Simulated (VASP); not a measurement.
# ZrSi2: free energy less that at the narrowest width against fermi-Dirac width σ, fitted and tested on a withheld row

The database entry behind the starting cell differs from later determinations by our own check (a about 0.3 % long), so it need not match the best structure at ambient conditions.

System: ZrSi2, 2 Zr and 4 Si in the cell, space group Cmcm. From the study “How SCF threshold and smearing change a VASP run on ZrSi2”.

Method: convergence of LDA results with the smearing; plane waves and PAW (VASP 6.6.1).

One cell and one 7×7×7 mesh.

The table, with one value held back:

```
Fermi-Dirac width σ (eV)  free energy less that at the narrowest width (meV/atom)
                    0.01                                                      0.0
                    0.05                                                     -0.6
                     0.1                                                     -3.3
                     0.2                                                        ?
                     0.5                                                   -131.4
```

Q: Fit the rows given and predict the free energy less that at the narrowest width at fermi-Dirac width σ = 0.2 eV.

**Law.** In a metal whose density of states N is smooth at the Fermi level, smearing lowers the free energy by π² N σ²/6; the slope and curvature of N add a term in σ⁴, so the fit is a parabola in s = σ². In symbols, F = c0 + c1 s + c2 s², with free energy less that at the narrowest width in meV/atom.

**Fit.** Least squares on 4 rows gives c0 = 0.11879, c1 = -331.231 and c2 = -779.378.

```
Fermi-Dirac width σ (eV)         s  computed      fit  computed − fit
                    0.01  1.000e-4       0.0     0.09           -0.09
                    0.05    0.0025      -0.6    -0.71            0.11
                     0.1      0.01      -3.3    -3.27           -0.03
                     0.5      0.25    -131.4  -131.40            0.00
```

The linear term gives N = 0.2 states per eV and atom, an average over the width; on a finite mesh the narrowest widths see single levels, not a smooth N.

**Prediction.** At fermi-Dirac width σ = 0.2 eV, s = 0.04, so the law predicts -14.38 meV/atom. The computed value is -16.2 meV/atom, 1.82 below the prediction. The row lies between fitted rows, so this is an interpolation.

So the prediction fails: the law follows the fitted rows but not this one.

Measured cost of this study's runs, whether or not they are used above (VASP, SCF, LDA, ZrSi2, 6 atoms, k-mesh 7×7×7, cutoff 400 eV): 17 runs, 13 to 27 s each, on 4 MPI ranks of AMD EPYC 7R43 (Zen 3), shared host.

[Lines on the potential files, build, host, timing and source positions are cut from VASP's logs without a mark.]

[Logs are printed without paths, hosts, clocks, repeated set-up lines and the standing remarks that a program may print on its own settings, such as how far it seeks lower states.]

[Hosts, paths, dates, database ids (printed as entryN), source tags and the programs' standing remarks are cut or masked in the printed files.]

[A measured line is paired with the nearest computed mode of its activity, which favours agreement.]

[In band tables of VASP the shares of atoms and orbitals are scaled to a sum of 1 inside the atoms' spheres.]
